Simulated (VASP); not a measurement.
# Zr2Ir (I4/mcm) in VASP: single point with PBEsol

Aim: the single point of Zr2Ir with PBEsol.

All numbers are computed with VASP 6.6.1; they aren't measurements. Logs are shortened: lines on timing, memory, paths and dates and some standing lists are left out, and cuts for length are marked.

## (1) Starting point

It takes space group I4/mcm (No. 140, tetragonal). Conventional cell: a = 6.502 Å, b = 6.502 Å, c = 5.794 Å, α = 90.00°, β = 90.00°, γ = 90.00°. Zr (site symmetry m2m) is surrounded by 4 Ir at 2.81 Å and 3 Zr at 3.20 to 3.22 Å. Ir (site symmetry 422) is surrounded by 8 Zr at 2.81 Å and 2 Ir at 2.90 Å.

The cell is a database's computed one.

## (2) Single point, PBEsol

File INCAR:

```
SYSTEM = Zr2Ir
PREC = Accurate
ENCUT = 520
EDIFF = 1E-6
ISMEAR = 0
SIGMA = 0.1
LREAL = .FALSE.
LASPH = .TRUE.
NELM = 80
ALGO = Fast
ISIF = 2
LWAVE = .FALSE.
LCHARG = .FALSE.
GGA = PS
NBANDS = 42
```

File KPOINTS:

```
regular mesh
0
G
  4 4 4
  0 0 0
```

File POSCAR:

```
Zr2Ir
1.0
   -3.2508875500      3.2508875500      2.8968374800
    3.2508875500     -3.2508875500      2.8968374800
    3.2508875500      3.2508875500     -2.8968374800
Zr Ir
4 2
Direct
    0.6739740600      0.1739740600      0.8479481200
    0.3260259400      0.8260259400      0.1520518800
    0.8260259400      0.6739740600      0.5000000000
    0.1739740600      0.3260259400      0.5000000000
    0.7500000000      0.7500000000      0.0000000000
    0.2500000000      0.2500000000      0.0000000000
```

Potentials or basis: VASP PAW PBE potentials, release 64 (Zr_sv, Ir).

Launch:

```bash
> cat potpaw_PBE.64/Zr_sv/POTCAR potpaw_PBE.64/Ir/POTCAR > POTCAR
> mpirun -np 1 vasp_std > vasp.out
```

OUTCAR:

```text
SYSTEM = Zr2Ir
   PREC = Accurate
   ENCUT = 520
   EDIFF = 1E-6
   ISMEAR = 0
   LREAL = .FALSE.
   LASPH = .TRUE.
   NELM = 80
   ISIF = 2
   GGA = PS

 ion  position               nearest neighbor table
   1  0.674  0.174  0.848-   6 2.81   5 2.81   5 2.81   6 2.81   2 3.20   2 3.22   2 3.22   3 3.40
                             4 3.40   3 3.40   4 3.40   3 3.68   4 3.68   4 3.68   3 3.68
   2  0.326  0.826  0.152-   5 2.81   6 2.81   6 2.81   5 2.81   1 3.20   1 3.22   1 3.22   4 3.40
                             4 3.40   3 3.40   3 3.40   3 3.68   4 3.68   3 3.68   4 3.68
   3  0.826  0.674  0.500-   6 2.81   5 2.81   5 2.81   6 2.81   4 3.20   4 3.22   4 3.22   1 3.40
                             2 3.40   1 3.40   2 3.40   1 3.68   2 3.68   1 3.68   2 3.68
   4  0.174  0.326  0.500-   5 2.81   6 2.81   6 2.81   5 2.81   3 3.20   3 3.22   3 3.22   2 3.40
                             1 3.40   2 3.40   1 3.40   1 3.68   2 3.68   2 3.68   1 3.68
   5  0.750  0.750  0.000-   2 2.81   4 2.81   1 2.81   2 2.81   3 2.81   3 2.81   1 2.81   4 2.81
                             6 2.90   6 2.90
   6  0.250  0.250  0.000-   3 2.81   2 2.81   1 2.81   2 2.81   4 2.81   4 2.81   3 2.81   1 2.81
                             5 2.90   5 2.90

  LATTYP: Found a body centered tetragonal cell.
 ALAT       =     6.5017751000
 C/A-ratio  =     0.8910912591

  Lattice vectors:

 A1 = (  -3.2508875500,   3.2508875500,   2.8968374800)
 A2 = (   3.2508875500,  -3.2508875500,   2.8968374800)
 A3 = (   3.2508875500,   3.2508875500,  -2.8968374800)

Analysis of symmetry for initial positions (statically):
=====================================================================
 Subroutine PRICEL returns:
 Original cell was already a primitive cell.

 Routine SETGRP: Setting up the symmetry group for a
 body centered tetragonal supercell.

 Subroutine GETGRP returns: Found 16 space group operations
 (whereof  8 operations were pure point group operations)
 out of a pool of 16 trial point group operations.

The static configuration has the point symmetry C_4h.
 The point group associated with its full space group is D_4h.

Analysis of symmetry for dynamics (positions and initial velocities):
=====================================================================
 Subroutine PRICEL returns:
 Original cell was already a primitive cell.

 Routine SETGRP: Setting up the symmetry group for a
 body centered tetragonal supercell.

 Subroutine GETGRP returns: Found 16 space group operations
 (whereof  8 operations were pure point group operations)
 out of a pool of 16 trial point group operations.

The dynamic configuration has the point symmetry C_4h.
 The point group associated with its full space group is D_4h.

 Subroutine INISYM returns: Found 16 space group operations
 (whereof  8 operations are pure point group operations),
 and found     1 'primitive' translations

----------------------------------------------------------------------------------------

                                     Primitive cell

  volume of cell :     122.4582

  direct lattice vectors                    reciprocal lattice vectors
    -3.250887550  3.250887550  2.896837480     0.000000000  0.153804151  0.172602020
     3.250887550 -3.250887550  2.896837480     0.153804151  0.000000000  0.172602020
     3.250887550  3.250887550 -2.896837480     0.153804151  0.153804151  0.000000000

  length of vectors
     5.433986300  5.433986300  5.433986300     0.231186449  0.231186449  0.217511916

  position of ions in fractional coordinates (direct lattice)
     0.673974060  0.173974060  0.847948120
     0.326025940  0.826025940  0.152051880
     0.826025940  0.673974060  0.500000000
     0.173974060  0.326025940  0.500000000
     0.750000000  0.750000000  0.000000000
     0.250000000  0.250000000  0.000000000

  ion indices of the primitive-cell ions
   primitive index   ion index
                 1           1
                 2           2
                 3           3
                 4           4
                 5           5
                 6           6

----------------------------------------------------------------------------------------

 KPOINTS: regular mesh

Automatic generation of k-mesh.
 Grid dimensions read from file:
 generate k-points for:    4    4    4

 Generating k-lattice:

  Cartesian coordinates                     Fractional coordinates (reciprocal lattice)
     0.000000000  0.038451038  0.043150505     0.250000000 -0.000000000  0.000000000
     0.038451038  0.000000000  0.043150505    -0.000000000  0.250000000  0.000000000
     0.038451038  0.038451038  0.000000000     0.000000000  0.000000000  0.250000000

  Length of vectors
     0.057796612  0.057796612  0.054377979

  Shift w.r.t. Gamma in fractional coordinates (k-lattice)
     0.000000000  0.000000000  0.000000000

 Subroutine IBZKPT returns following result:
 ===========================================

 Found     13 irreducible k-points:

 Following reciprocal coordinates:
            Coordinates               Weight
  0.000000  0.000000  0.000000      1.000000
  0.250000  0.000000 -0.000000      8.000000
  0.500000  0.000000 -0.000000      4.000000
  0.250000  0.250000 -0.000000      8.000000
  0.500000  0.250000 -0.000000     16.000000
 -0.250000  0.250000  0.000000      4.000000
  0.500000  0.500000 -0.000000      2.000000
  0.250000  0.250000  0.250000      2.000000
 -0.250000  0.250000  0.250000      4.000000
  0.500000  0.500000  0.250000      4.000000
 -0.250000  0.500000  0.250000      8.000000
 -0.250000 -0.250000  0.250000      2.000000
  0.500000  0.500000  0.500000      1.000000
   k-points           NKPTS =     13   k-points in BZ     NKDIM =     13   number of bands    NBANDS=     42
   number of dos      NEDOS =    301   number of ions     NIONS =      6
   total plane-waves  NPLWV =  64000
   dimension x,y,z NGX =    40 NGY =   40 NGZ =   40
   dimension x,y,z NGXF=    80 NGYF=   80 NGZF=   80
   ions per type =               4   2
   NGX,Y,Z   is equivalent  to a cutoff of  12.24, 12.24, 12.24 a.u.
   NGXF,Y,Z  is equivalent  to a cutoff of  24.47, 24.47, 24.47 a.u.
 SYSTEM =  Zr2Ir
   PREC   = accura    normal or accurate (medium, high low for compatibility)
   ISTART =      0    job   : 0-new  1-cont  2-samecut
   ICHARG =      2    charge: 1-file 2-atom 10-const
   ISPIN  =      1    spin polarized calculation?
   LNONCOLLINEAR =      F non collinear calculations
   LSORBIT =      F    spin-orbit coupling
   LASPH  =      T    aspherical Exc in radial PAW
   ENCUT  =  520.0 eV  38.22 Ry    6.18 a.u.  10.10 10.10 10.10*2*pi/ulx,y,z
   NELM   =     80;   NELMIN=  2; NELMDL= -5     # of ELM steps
   EDIFF  = 0.1E-05   stopping-criterion for ELM
   LREAL  =      F    real-space projection
   EDIFFG = 0.1E-04   stopping-criterion for IOM
   NSW    =      0    number of steps for IOM
   IBRION =     -1    ionic relax: 0-MD 1-quasi-New 2-CG
   NFREE  =      0    steps in history (QN), initial steepest desc. (CG)
   ISIF   =      2    stress and relaxation
   ISYM   =      2    0-nonsym 1-usesym 2-fastsym
   POTIM  = 0.5000    time-step for ionic-motion
   TEBEG  =    0.0;   TEEND  =   0.0 temperature during run
   PSTRESS=    0.0 pullay stress
   NELECT =      66.0000    total number of electrons
   NUPDOWN=      -1.0000    fix difference up-down
   EMIN   =  10.00;   EMAX   =-10.00  energy-range for DOS
   EFERMI =   0.00;   METHOD = LEGACY
   ISMEAR =     0;   SIGMA  =   0.10  broadening in eV -4-tet -1-fermi 0-gaus
   EFERMI_NEDOS =   21; number of points for ismear=-14 and -15
   IALGO  =     68    algorithm
   IMIX   =      4    mixing-type and parameters
     AMIX     =   0.40;   BMIX     =  1.00
     AMIX_MAG =   1.60;   BMIX_MAG =  1.00
  volume/ion in A,a.u.               =      20.41       137.73
  Fermi-wavevector in a.u.,A,eV,Ry     =   1.332274  2.517632 24.149706  1.774953
  Thomas-Fermi vector in A             =   2.461221
   LORBIT       =      0    0 simple, 1 ext, 2 COOP (PROOUT), +10 PAW based schemes
   GGA     = PS    functional components
   LHFCALC =     F    Hartree Fock is set to
   AEXX    =    0.0000 exact exchange contribution
   IVDW    =     0    specifies the selected vdW correction
   LEPSILON=     F    determine dielectric tensor
   LRPA    =     F    only Hartree local field effects (RPA)
 non-spin polarized calculation
 RMM-DIIS sequential band-by-band and
 Gauss-broadening in eV      SIGMA  =   0.10
  energy-cutoff  :      520.00
  volume of cell :      122.46
 maximum number of plane-waves:      3322
   NGX = 21   NGY = 21   NGZ = 21

 number of electron      65.9999999 magnetization

 Free energy of the ion-electron system (eV)
  ---------------------------------------------------
  ext. energy  EPLUGINS =         0.00000000
  ---------------------------------------------------
  free energy    TOTEN  =       -59.96374084 eV

  energy without entropy =      -59.92121189  energy(sigma->0) =      -59.94247636

 E-fermi :   8.8777     XC(G=0): -11.8166

 val. band max:        8.8448715275   @ k =   0.5000   0.0000  -0.0000
 cond. band min:       8.8949779355   @ k =   0.5000   0.5000   0.5000
 fundamental gap:      0.0501064080
 Fermi energy:         8.8777092357

 k-point     1 :       0.0000    0.0000    0.0000
  band No.  band energies     occupation
      1     -39.8481      2.00000
      2     -39.7846      2.00000
      3     -39.7469      2.00000
      4     -39.7469      2.00000
      5     -18.1354      2.00000
      6     -18.0276      2.00000
[... 34 lines left out ...]
     41      10.6282      0.00000
     42      11.6098      0.00000

 k-point     2 :       0.2500    0.0000   -0.0000
  band No.  band energies     occupation
      1     -39.8321      2.00000
      2     -39.7827      2.00000
      3     -39.7574      2.00000
      4     -39.7529      2.00000
      5     -18.1473      2.00000
      6     -18.0868      2.00000
[... 484 lines left out ...]
     41      11.0859      0.00000
     42      11.7779      0.00000

 k-point    13 :       0.5000    0.5000    0.5000
  band No.  band energies     occupation
      1     -39.7901      2.00000
      2     -39.7901      2.00000
      3     -39.7840      2.00000
      4     -39.7556      2.00000
      5     -18.1893      2.00000
      6     -18.1378      2.00000
[... 34 lines left out ...]
     41      11.1228      0.00000
     42      11.4219      0.00000

------------------------ aborting loop because EDIFF is reached ----------------------------------------

  FORCE on cell =-STRESS in cart. coord.  units (eV):
  Direction    XX          YY          ZZ          XY          YZ          ZX
  --------------------------------------------------------------------------------------
  -------------------------------------------------------------------------------------
  Total       -2.9371871     -2.9371871     -4.3274366      0.0000000     -0.0000000      0.0000000
  in kB      -38.4285665    -38.4285665    -56.6178383      0.0000000     -0.0000000      0.0000000
  external PRESSURE =     -44.4916571 kB  Pullay stress =       0.0000000 kB

 VOLUME and BASIS-vectors are now :
 -----------------------------------------------------------------------------
  energy-cutoff  :      520.00
  volume of cell :      122.46
      direct lattice vectors                 reciprocal lattice vectors
    -3.250887550  3.250887550  2.896837480     0.000000000  0.153804151  0.172602020
     3.250887550 -3.250887550  2.896837480     0.153804151  0.000000000  0.172602020
     3.250887550  3.250887550 -2.896837480     0.153804151  0.153804151  0.000000000

 POSITION                                       TOTAL-FORCE (eV/Angst)
 -----------------------------------------------------------------------------------
      1.13114      4.38203      0.00000        -0.057470     -0.057470     -0.000000
      2.11975     -1.13114      2.89684         0.057470      0.057470      0.000000
      1.13114      2.11975      2.89684        -0.057470      0.057470      0.000000
      2.11975      1.13114      0.00000         0.057470     -0.057470      0.000000
      0.00000      0.00000      4.34526         0.000000     -0.000000      0.000000
      0.00000      0.00000      1.44842         0.000000     -0.000000      0.000000
 -----------------------------------------------------------------------------------
    total drift:                               -0.000000     -0.000000      0.000000

  FREE ENERGIE OF THE ION-ELECTRON SYSTEM (eV)
  ---------------------------------------------------
  free  energy   TOTEN  =       -59.9637408364 eV

  energy  without entropy=      -59.9212118859  energy(sigma->0) =      -59.94247636
```

Run time: 2.2 min. Hardware: 1 thread of AMD EPYC 9R14 (Zen 4), shared host; peak memory 0.24 GiB.

Results:

```yaml
Free_energy: -59.9637 eV
Pressure: -4.4 GPa
Largest_force: 0.081 eV/Å
Band_gap_on_the_k_mesh: none (metal or under the smearing width)
```

Forces on the atoms (eV/Å):
```
Zr  -0.057 -0.057  0.000
Zr   0.057  0.057  0.000
Zr  -0.057  0.057  0.000
Zr   0.057 -0.057  0.000
Ir   0.000  0.000  0.000
Ir   0.000  0.000  0.000
```

Caveat: the k mesh is coarse (spacing up to 0.36 Å⁻¹), so the values aren't converged; the PAW data sets were made with another functional, which shifts forces and pressure a little. Spin-orbit coupling is left out, which matters for the levels of Ir.
